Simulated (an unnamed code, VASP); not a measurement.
# Cross-check of Te2Mo between VASP and the unnamed code, part 2 of 2

Aim: how closely do two programs agree when they are given the same cell, functional and k mesh?  The cell is taken from a series of runs on this material, whose earlier steps may have relaxed or scaled it; both programs get it as it stands.

VASP 6.6.1 and the unnamed code.

So far: The starting structure; VASP: dielectric response, PBEsol.

**3. The unnamed code: dielectric response, PBEsol**

Level of this step: the unnamed code beside VASP: Kohn-Sham DFT, plane waves, PBEsol (unnamed code).

The unnamed code runs on its default PAW (the set named soft_2) files.

The same cell, functional and mesh now go to the unnamed code, which takes its cutoff from its data sets.

input.yaml

```yaml
crystal:
  lattice:
    - [3.5182, 0.0, 0.0]
    - [-1.7591, 3.0468505756, 0.0]
    - [0.0, 0.0, 13.9736]
  atoms:
    - { symbol: Te, position: [0.6666666667, 0.3333333333, 0.379] }
    - { symbol: Te, position: [0.3333333333, 0.6666666667, 0.879] }
    - { symbol: Te, position: [0.6666666667, 0.3333333333, 0.121] }
    - { symbol: Te, position: [0.3333333333, 0.6666666667, 0.621] }
    - { symbol: Mo, position: [0.6666666667, 0.3333333333, 0.75] }
    - { symbol: Mo, position: [0.3333333333, 0.6666666667, 0.25] }
kpoints:
  mp_grid: { grid: [7, 7, 2] }
scf:
  occupations: { method: fixed }
hamiltonian:
  xc: pbesol
  pseudopotentials: { kind: paw }
dielectric: {}
```

On the command line:

```
dft run input.yaml --threads 4 --pin off --max-ram 8192MiB --backend cpu --events-out ev --progress --plain --runs-dir out
```

Numbers of over 12 decimals in the logs are rounded to 6 here.

Log:

```text
Engine: dft, x86_64-unknown-linux-gnu
Pseudopotentials: kind: paw
Pseudopotential: Te, paw, valence charge 16, recommended cutoff 420 eV (normal), Te.paw
Pseudopotential: Mo, paw, valence charge 14, recommended cutoff 420 eV (normal), Mo.paw
Functional definition: PBEsol
  exchange = pbesol_x
  correlation = pbesol_c
Crystal: 6 atoms, lattice volume = 149.789 Å³
Basis set: ecut = 420 eV, 2909 PW (Γ), exchange–correlation on 48×48×192 points (8 copies of the dense FFT grid, shifted against one another)
Bands: 56, of which v1, the nominal top of the filled ones, is band 46 counted from 1 (45 counted from 0)
Symmetry: 24 space group operations
k-points: 32 of 98 (irreducible under 2 space group operations, time reversal used)
Non-local potential: Te, projectors of the file, l = 0: 2, l = 1: 2, l = 2: 2, l = 3: 2
Non-local potential: Mo, projectors of the file, l = 0: 3, l = 1: 2, l = 2: 2, l = 3: 1
PAW form: soft (Blöchl's): semilocal exchange-correlation on the pseudo side does not see the compensation charge
PAW frozen core: Te, regenerated for the run's functional, and the local potential with it (the file was generated under x = pbe(κ = 0.804, μ = 0.219515), c = pbe(β = 0.066725))
PAW frozen core: Mo, regenerated for the run's functional, and the local potential with it (the file was generated under x = pbe(κ = 0.804, μ = 0.219515), c = pbe(β = 0.066725))
PAW one-centre angular grid: Te, 590 points (default); XC on 64 Gauss nodes
PAW one-centre angular grid: Mo, 590 points (default); XC on 64 Gauss nodes
Initial density: superposition of atomic densities (neutral atoms: chi_scale 0, normalization atom), corrected by the library's trained network
Initial wavefunctions: pseudopotential atomic-orbital guess
Functional: x = pbesol(κ = 0.804, μ = 0.123457), c = pbesol(β = 0.046)
SCF iter   1: F=—  HF=-37402.706165 eV  |F-HF|=—  |Δ(HF+E_count)|=         —  Δρ=5.55e-3  dr2=4.18e-2  ethr=1.77e-3  ⟨swp⟩=5.1  Hψ=5612  notcnv=0  defer=221
preconditioner: auto → Resta (q_TF=auto, 2.515 Å⁻¹)  ε∞=6.9  [insulator: Δε(μ)=0.823 eV  Ē_g=7.491 eV  n_scr=52 (ndim 8)  ℏωp=18.2 eV  f_vac=0.021  ε∞_Penn≈6.9]
SCF iter   2: F=—  HF=-37402.706695 eV  |F-HF|=—  |Δ(HF+E_count)|=   5.30e-4  Δρ=2.93e-3  dr2=1.20e-2  ethr=4.54e-5  ⟨swp⟩=2.6  Hψ=2690  notcnv=0  defer=254
SCF iter   3: F=—  HF=-37402.707029 eV  |F-HF|=—  |Δ(HF+E_count)|=   3.34e-4  Δρ=1.75e-3  dr2=2.07e-3  ethr=1.31e-5  ⟨swp⟩=2.0  Hψ=1975  notcnv=0  defer=254
SCF iter   4: F=—  HF=-37402.707921 eV  |F-HF|=—  |Δ(HF+E_count)|=   8.91e-4  Δρ=6.65e-4  dr2=3.30e-4  ethr=2.25e-6  ⟨swp⟩=2.0  Hψ=1968  notcnv=0  defer=253
SCF iter   5: F=—  HF=-37402.708111 eV  |F-HF|=—  |Δ(HF+E_count)|=   1.90e-4  Δρ=1.26e-4  dr2=3.28e-5  ethr=3.59e-7  ⟨swp⟩=2.0  Hψ=2220  notcnv=0  defer=189
SCF iter   6: F=—  HF=-37402.708132 eV  |F-HF|=—  |Δ(HF+E_count)|=   2.04e-5  Δρ=2.09e-5  dr2=9.02e-7  ethr=3.57e-8  ⟨swp⟩=2.0  Hψ=2215  notcnv=0  defer=138
SCF iter   7: F=—  HF=-37402.708121 eV  |F-HF|=—  |Δ(HF+E_count)|=   1.11e-5  Δρ=5.95e-6  dr2=7.41e-8  ethr=9.81e-10  ⟨swp⟩=2.0  Hψ=2260  notcnv=0  defer=110
SCF iter   8: F=—  HF=-37402.708121 eV  |F-HF|=—  |Δ(HF+E_count)|=   2.16e-8  Δρ=1.44e-6  dr2=4.17e-9  ethr=8.06e-11  ⟨swp⟩=2.2  Hψ=2439  notcnv=0  defer=110
SCF iter   9: F=—  HF=-37402.708121 eV  |F-HF|=—  |Δ(HF+E_count)|=  5.60e-10  Δρ=4.33e-7  dr2=3.09e-10  ethr=4.53e-12  ⟨swp⟩=2.0  Hψ=3099  notcnv=0  defer=110
SCF iter  10: F=-37402.708121 eV  HF=-37402.708121 eV  |F-HF|=7.28e-12  |Δ(HF+E_count)|=  9.46e-11  Δρ=6.38e-8  dr2=6.45e-12  ethr=1.00e-12  ⟨swp⟩=11.1  Hψ=6594  notcnv=0
SCF 1 converged in 10 iterations: F = -37402.708121 eV  dr2 = 6.45e-12
  greatest PAW one-centre occupation: 0.999 electrons in one spin orbital (limit 2), on the Mo atom at site 5 (counted from 0), in its partial waves of l = 0
NSCF: frozen V_eff on 6 k-points
DFPT response loops at Γ: preconditioner auto → Resta (q_TF=auto, 2.515 Å⁻¹)  ε∞=8.6 (no band partly filled); β = 1.00, the filter's whole step (`scf.mixing.beta` (0.50) is not read by the response loops at its default; to damp them type it under 1.00, their step now; it binds the ground state too); Broyden in place of MSR1
── the response to a field inside a basis, on 14×14×4 k-points: an SCF that follows is theirs, and a resumed run solves both again ──
Bands: 47, of which v1, the nominal top of the filled ones, is band 46 counted from 1 (45 counted from 0)
k-points: 112 of 784 (irreducible under 8 space group operations)
Initial density: handed on by an earlier stage of this run
Initial wavefunctions: pseudopotential atomic-orbital guess (no wavefunctions were taken with the density)
Eigensolver: Dense (112 Hₖ)
SCF iter   1: F=—  HF=-37402.454459 eV  |F-HF|=—  |Δ(HF+E_count)|=         —  Δρ=3.82e-4  dr2=1.25e-4  ethr=1.00e-1
preconditioner: auto → Resta (q_TF=auto, 2.515 Å⁻¹)  ε∞=10.8  [insulator: Δε(μ)=0.737 eV  Ē_g=5.816 eV  n_scr=52 (ndim 8)  ℏωp=18.2 eV  f_vac=0.015  ε∞_Penn≈10.8]
SCF iter   2: F=—  HF=-37402.454475 eV  |F-HF|=—  |Δ(HF+E_count)|=   1.65e-5  Δρ=2.15e-4  dr2=4.31e-5  ethr=1.36e-7
SCF iter   3: F=—  HF=-37402.454487 eV  |F-HF|=—  |Δ(HF+E_count)|=   1.19e-5  Δρ=7.94e-5  dr2=1.66e-5  ethr=4.69e-8
SCF iter   4: F=—  HF=-37402.454486 eV  |F-HF|=—  |Δ(HF+E_count)|=   1.32e-6  Δρ=2.65e-5  dr2=3.37e-6  ethr=1.80e-8
SCF iter   5: F=—  HF=-37402.454486 eV  |F-HF|=—  |Δ(HF+E_count)|=   2.84e-7  Δρ=8.58e-6  dr2=3.34e-7  ethr=3.67e-9
SCF iter   6: F=-37402.454486 eV  HF=-37402.454486 eV  |F-HF|=4.53e-9  |Δ(HF+E_count)|=   7.30e-9  Δρ=1.80e-6  dr2=1.59e-8  ethr=3.63e-10
SCF 1 converged in 6 iterations: F = -37402.454486 eV  dr2 = 1.59e-8
DFPT response loops at Γ: preconditioner auto → Resta (q_TF=auto, 2.515 Å⁻¹)  ε∞=9.0 (no band partly filled); β = 1.00, the filter's whole step (`scf.mixing.beta` (0.50) is not read by the response loops at its default; to damp them type it under 1.00, their step now; it binds the ground state too); Broyden in place of MSR1
SCF converged after 10 iterations
Free energy (F): -37402.708121 eV
Harris-Foulkes:  -37402.708121 eV  (|F-HF|=7.28e-12)
Internal energy: -37402.708121 eV  (E = F + TS)
E sigma→0 (E₀):  -37402.708121 eV
Fermi energy:    12.331536 eV
--- Per-component energies (eV) ---
  E_band       = -1153.622798
  E_kinetic    = 1610.298075
  E_local      = -7406.077262  (includes V_loc(G=0)·N_el)
  E_nonlocal   = -939.297881
  E_hartree    = 4135.932038
  E_xc         = -860.271670
  E_vxc        = -876.314946  (∫ρ·V_xc dr)
  E_paw        = -24628.587053  (= ΣΔE_a)
  E_vpaw       = -1814.094250  (= ΣTr[D̂ρ^β])
  E_aug_tail   = -0.000611  (compensation charges beyond the density's cutoff)
  E_ewald      = -9316.621616
  E_core_change = 1.917859  (= ΣΔE_core)
  E_smearing   = -0.000000  (= −TS)
  E_closure    = 0.000000  (closes the sum)
  Σ components = -37402.708121   (vs F -37402.708121, Δ=0.00e0)
--- Band table (eV; the first three rows and the last of 32) ---
  k-point 0: bands = [... 42 lower, 11.3153, 11.3153, 12.0140, 12.3315, 15.2348, 15.2348, 15.3670, 15.3670, ... 6 higher]
  k-point 1: bands = [... 42 lower, 11.2977, 11.2977, 12.2516, 12.2516, 15.2723, 15.2723, 15.2723, 15.2723, ... 6 higher]
  k-point 2: bands = [... 42 lower, 11.1838, 11.3245, 12.0086, 12.1670, 14.3762, 14.5232, 14.5841, 14.6402, ... 6 higher]
  k-point 31: bands = [... 42 lower, 10.8385, 10.8385, 11.7316, 11.7316, 13.4618, 13.4618, 13.9089, 13.9089, ... 6 higher]
--- Dielectric response (ions clamped): 3 representative field directions + reference, inside a basis on a mesh of 784 k-points (Σ response iterations 15) ---
  ε∞ (high-frequency dielectric tensor):
       20.041501     0.000000     0.000000
        0.000000    20.041501     0.000000
        0.000000     0.000000    11.032262
  Born effective charges Z* (e; rows j = field, columns β = displacement):
    site 0:
         1.61941    0.00000    0.00000
        -0.00000    1.61941    0.00000
        -0.00000   -0.00000    0.87709
    site 1:
         1.61941    0.00000    0.00000
        -0.00000    1.61941   -0.00000
         0.00000    0.00000    0.87709
    site 2:
         1.61941    0.00000   -0.00000
        -0.00000    1.61941   -0.00000
         0.00000    0.00000    0.87709
    site 3:
         1.61941    0.00000   -0.00000
         0.00000    1.61941    0.00000
        -0.00000   -0.00000    0.87709
    site 4:
        -3.23882    0.00000    0.00000
        -0.00000   -3.23882    0.00000
         0.00000   -0.00000   -1.75418
    site 5:
        -3.23882   -0.00000    0.00000
        -0.00000   -3.23882    0.00000
         0.00000   -0.00000   -1.75418
  Z* charge neutrality: 1.310e-2 e pre-enforcement
  solved inside a basis spanned on kpoints, on 14×14×4 k-points, its susceptibility summed on 16×16×4: ε∞ is read to err by 9.5e-2, Z* by 2.3e-2 e (field_mesh: kpoints solves on kpoints); Z* is corrected for what the basis lacks
```

It took 2.1 min on 4 threads of Intel Xeon at 2.70GHz, shared host; peak memory 2 GiB.

**4. Differences**

Known differences besides the PAW data sets themselves: fixed occupations in the unnamed code, narrow Gaussian smearing in VASP; VASP's response is taken on the typed mesh, the unnamed code refines its own for the field response alone; the data sets hold 92 valence electrons in the unnamed code (default PAW (the set named soft_2) files) and 52 in VASP; the cutoff is 420 eV in the unnamed code and 400 eV in VASP; the unnamed code makes its cores anew for this functional, VASP keeps those of its PBE data sets. Total energies have different zeros and are not compared.

Compared:

```csv
quantity,unnamed code,VASP,difference
ε∞ xx,20.04,19.99,+0.24 %
ε∞ yy,20.04,19.99,+0.24 %
ε∞ zz,11.03,11.28,-2.17 %
```

**5. VASP: dielectric response, PBE**

The response to a field tests empty states and converges slowly with the mesh.

INCAR

```
SYSTEM = Te2Mo
PREC = Accurate
ENCUT = 400
EDIFF = 1E-08
NELM = 100
ISMEAR = 0
SIGMA = 0.01
LREAL = .FALSE.
ALGO = Normal
GGA = PE
NBANDS = 32
LASPH = .TRUE.
LORBIT = 11
LWAVE = .FALSE.
LCHARG = .FALSE.
KPAR = 2
ISIF = 2
LEPSILON = .TRUE.
```

POSCAR

```
Te2Mo
1.0
    3.5182000000      0.0000000000      0.0000000000
   -1.7591000000      3.0468505756      0.0000000000
    0.0000000000      0.0000000000     13.9736000000
Te Mo
4 2
Direct
    0.6666666667      0.3333333333      0.3790000000
    0.3333333333      0.6666666667      0.8790000000
    0.6666666667      0.3333333333      0.1210000000
    0.3333333333      0.6666666667      0.6210000000
    0.6666666667      0.3333333333      0.7500000000
    0.3333333333      0.6666666667      0.2500000000
```

KPOINTS

```
Automatic mesh
0
Gamma
7 7 2
0 0 0
```

PAW data sets: Te and Mo_sv (PBE family, release 64).

On the command line:

```
mpirun -np 2 vasp_std
```

Log:

```text
[banner, memory and clock lines left out]
running    2 mpi-ranks, on    1 nodes
[...]
LDA part: xc-table for (Slater+PW92), standard interpolation
 POSCAR, INCAR and KPOINTS ok, starting setup
[...]
entering main loop
       N       E                     dE             d eps       ncg     rms          rms(c)
DAV:   1     0.338876177532E+03    0.33888E+03   -0.24345E+04  1248   0.119E+03
DAV:   2    -0.173611545083E+02   -0.35624E+03   -0.34780E+03  1288   0.307E+02
DAV:   3    -0.367513506714E+02   -0.19390E+02   -0.19164E+02  1272   0.605E+01
DAV:   4    -0.372292889516E+02   -0.47794E+00   -0.47672E+00  1288   0.954E+00
[...]
DAV:  19    -0.359825487451E+02   -0.25248E-07   -0.40054E-09   704   0.311E-04    0.102E-03
DAV:  20    -0.359825487558E+02   -0.10653E-07   -0.12592E-09   680   0.190E-04    0.438E-04
DAV:  21    -0.359825487602E+02   -0.43938E-08   -0.29102E-10   664   0.841E-05
   1 F= -.35982549E+02 E0= -.35982549E+02  d E =0.000000E+00
 Linear response reoptimize wavefunctions to high precision
[...]
RMM:  14    -0.836692106845E+01   -0.73419E-05   -0.13576E-06  3237   0.213E-04    0.226E-05
RMM:  15    -0.836691847979E+01    0.25887E-05    0.46990E-06  2117   0.118E-04    0.763E-06
 change of polarisation eV/A/(eV/A) component  2 :    -0.329    15.690    -0.000
 dielectric tensor                  component  2 :    -0.398    19.955    -0.000
 Linear response to external field, progress :
  Direction:   3
       N       E                     dE             d eps       ncg     rms          rms(c)
RMM:   1    -0.497229232569E+01   -0.49723E+01   -0.26472E+01  2206   0.819E+00
RMM:   2    -0.550942723230E+01   -0.53713E+00   -0.29676E-01  1676   0.152E+00    0.841E+00
RMM:   3    -0.420006707822E+01    0.13094E+01   -0.38024E+00  1634   0.488E+00    0.517E+00
RMM:   4    -0.428896730430E+01   -0.88900E-01   -0.93773E-01  1828   0.204E+00    0.264E+00
[...]
RMM:  17    -0.438101168727E+01    0.28217E-05    0.26119E-05   918   0.121E-04    0.208E-05
RMM:  18    -0.438101325588E+01   -0.15686E-05    0.74638E-06   668   0.114E-04    0.166E-05
RMM:  19    -0.438101111287E+01    0.21430E-05    0.32302E-05   607   0.115E-04    0.926E-06
 change of polarisation eV/A/(eV/A) component  3 :    -0.000    -0.000     8.291
 dielectric tensor                  component  3 :    -0.000    -0.000    11.016
 Born effective charges drift removed
```

From OUTCAR (step 5):

```text
  Total        2.3384170      2.3384170      3.0330740      0.0000000      0.0000000      0.0000000
  in kB       25.0122382     25.0122382     32.4424472      0.0000000      0.0000000      0.0000000
  external PRESSURE =      27.4889746 kB  Pullay stress =       0.0000000 kB

 POSITION                                       TOTAL-FORCE (eV/Angst)
 -----------------------------------------------------------------------------------
      1.75910      1.01562      5.29599        -0.000000     -0.000000      0.190745
     -0.00000      2.03123     12.28279        -0.000000      0.000000      0.190745
      1.75910      1.01562      1.69081         0.000000     -0.000000     -0.190745
     -0.00000      2.03123      8.67761        -0.000000      0.000000     -0.190745
      1.75910      1.01562     10.48020         0.000000      0.000000      0.000000
     -0.00000      2.03123      3.49340        -0.000000      0.000000      0.000000
 -----------------------------------------------------------------------------------
    total drift:                               -0.000000      0.000000     -0.000000

 MACROSCOPIC STATIC DIELECTRIC TENSOR (including local field effects in DFT)
 ------------------------------------------------------
          19.954666     0.000000     0.000000
           0.000000    19.954666     0.000000
           0.000000     0.000000    11.016000
 ------------------------------------------------------

[... 2 parts as in an earlier step ...]
```

**6. The unnamed code: dielectric response, PBE**

The same cell, functional and mesh now go to the unnamed code, which takes its cutoff from its data sets.

The cell is taken from a series of runs on this material, whose earlier steps may have relaxed or scaled it; both programs get it as it stands.

input.yaml: that of step 3 with these lines changed.

```diff
@@ -17,3 +17,3 @@
 hamiltonian:
-  xc: pbesol
+  xc: pbe
   pseudopotentials: { kind: paw }
```

On the command line:

```
dft run input.yaml --threads 4 --pin off --max-ram 8192MiB --backend cpu --events-out ev --progress --plain --runs-dir out
```

Log:

```text
[...]
Crystal: 6 atoms, lattice volume = 149.789 Å³
Basis set: ecut = 420 eV, 2909 PW (Γ), exchange–correlation on 48×48×192 points (8 copies of the dense FFT grid, shifted against one another)
Bands: 56, of which v1, the nominal top of the filled ones, is band 46 counted from 1 (45 counted from 0)
Symmetry: 24 space group operations
k-points: 32 of 98 (irreducible under 2 space group operations, time reversal used)
[...]
-0.00000    1.61650   -0.00000
         0.00000   -0.00000    0.85110
    site 1:
         1.61650    0.00000   -0.00000
        -0.00000    1.61650    0.00000
[...]
site 2:
[...]
site 3:
[...]
site 4:
[...]
-0.00000    0.00000   -1.70221
    site 5:
        -3.23300    0.00000    0.00000
         0.00000   -3.23300    0.00000
        -0.00000    0.00000   -1.70221
  Z* charge neutrality: 1.331e-2 e pre-enforcement
[...]
[key lines of the parts left out:]
SCF converged after 10 iterations
Free energy (F): -37833.393588 eV
Fermi energy:    12.477793 eV
```

Run time: 1.7 min. Hardware: 4 threads of Intel Xeon at 2.70GHz, shared host; peak memory 2 GiB.

**7. Side by side**

Both answers:

```csv
quantity,unnamed code,VASP,difference
ε∞ xx,20.01,19.95,+0.30 %
ε∞ yy,20.01,19.95,+0.30 %
ε∞ zz,10.81,11.02,-1.88 %
```

**8. Further runs**

How far does this hang on the set-up? Further runs change one program's set-up at a time, as the table lists.

```csv
run,difference in ε∞ zz (%)
as above,-1.9
VASP with the data sets Te_GW and Mo_sv_GW and a cutoff of 560 eV,-1.9
```

**9. Results**

```json
{
 "difference in ε∞ zz (dielectric response, PBEsol)": "-2.2 %",
 "difference in ε∞ zz (dielectric response, PBE)": "-1.9 %"
}
```

What this shows: The difference in ε∞ zz is -2.2 % (dielectric response, PBEsol), within the 5 % picked in this series as the mark of a large difference. For dielectric response, PBE: no further run halves the difference in ε∞ zz. Differences of this kind measure data sets and numerical settings, not the functional's error against experiment.

[Lines on the potential files, build, host, timing and source positions are cut from VASP's logs without a mark.]

[Logs are printed without paths, hosts, clocks, repeated set-up lines and the standing remarks that a program may print on its own settings, such as how far it seeks lower states.]

[Hosts, paths, dates, database ids (printed as entryN), source tags and the programs' standing remarks are cut or masked in the printed files.]
